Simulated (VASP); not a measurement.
Here is a VASP 6.6.1 calculation.

File INCAR:

```
SYSTEM = Sn4Pd
  PREC = Accurate
  ENCUT = 520
  EDIFF = 1E-6
  ISMEAR = 1
  SIGMA = 0.1
  LREAL = .False.
  LASPH = .True.
  NELM = 80
  ALGO = Fast
  ISIF = 2
  LWAVE = .False.
  LCHARG = .False.
  MAGMOM = 0 0 0 0 0 0 0 0 0 0 0 0 0 0 0 0 0 0 0 0 0 0 0 0 0 0 0 0 0 0
  LORBIT = 11
  LSORBIT = .True.
  GGA_COMPAT = .False.
  LMAXMIX = 4
  GGA = PE
  NBANDS = 152
  KPAR = 4
```

File KPOINTS:

```
regular mesh
0
Gamma
  4 4 4
  0 0 0
```

Contents of POSCAR:

```
Sn4Pd                                   
1.0
    3.2118754234     -5.7369153703      0.0000000000
    3.2118754234      5.7369153703      0.0000000000
    0.0000000000      0.0000000000      6.3855336203
  Sn              Pd            
     8     2
Direct
     0.9575858911487718    0.7050247227945340    0.8301074816618960
     0.0424141088512282    0.2949752772054660    0.8301074816618960
     0.7050247227945340    0.9575858911487718    0.1698925183381040
     0.2949752772054660    0.0424141088512282    0.1698925183381040
     0.5424141088512282    0.7949752772054660    0.6698925183381040
     0.4575858911487718    0.2050247227945340    0.6698925183381040
     0.7949752772054660    0.5424141088512282    0.3301074816618960
     0.2050247227945340    0.4575858911487718    0.3301074816618960
     0.5000000000000000    0.5000000000000000    0.0000000000000000
     0.0000000000000000    0.0000000000000000    0.5000000000000000
```

The input KPOINTS_OPT:

```
explicit points
318
Reciprocal
 0.0000000000  0.0000000000  0.0000000000 1
 0.0173260187  0.0173260187  0.0000000000 1
 0.0346520374  0.0346520374  0.0000000000 1
 0.0519780561  0.0519780561  0.0000000000 1
 0.0693040748  0.0693040748  0.0000000000 1
 0.0866300934  0.0866300934  0.0000000000 1
[... 310 lines left out ...]
-0.5000000000  0.5000000000  0.5355872000 1
-0.5000000000  0.5000000000  0.4644128000 1
```

Potentials or basis: VASP PAW PBE potentials, release 64 (Sn_d, Pd).

Command:

```sh
$ cat potpaw_PBE.64/Sn_d/POTCAR potpaw_PBE.64/Pd/POTCAR > POTCAR
$ mpirun -np 4 vasp_ncl > vasp.out
```

Estimate the pressure.

4.1 GPa.

Predict the largest force.

0.111 eV/Å.

Stress tensor (GPa, compression positive):
```
3.78 0.00 0.00
0.00 3.95 0.00
0.00 0.00 4.46
```

Run time: the PBE band structure with spin-orbit coupling behind this (10 atoms in its input) took 82 min of wall time on 4 MPI ranks of Intel Xeon 6975P-C (Granite Rapids). The host was shared, so the time is rough.
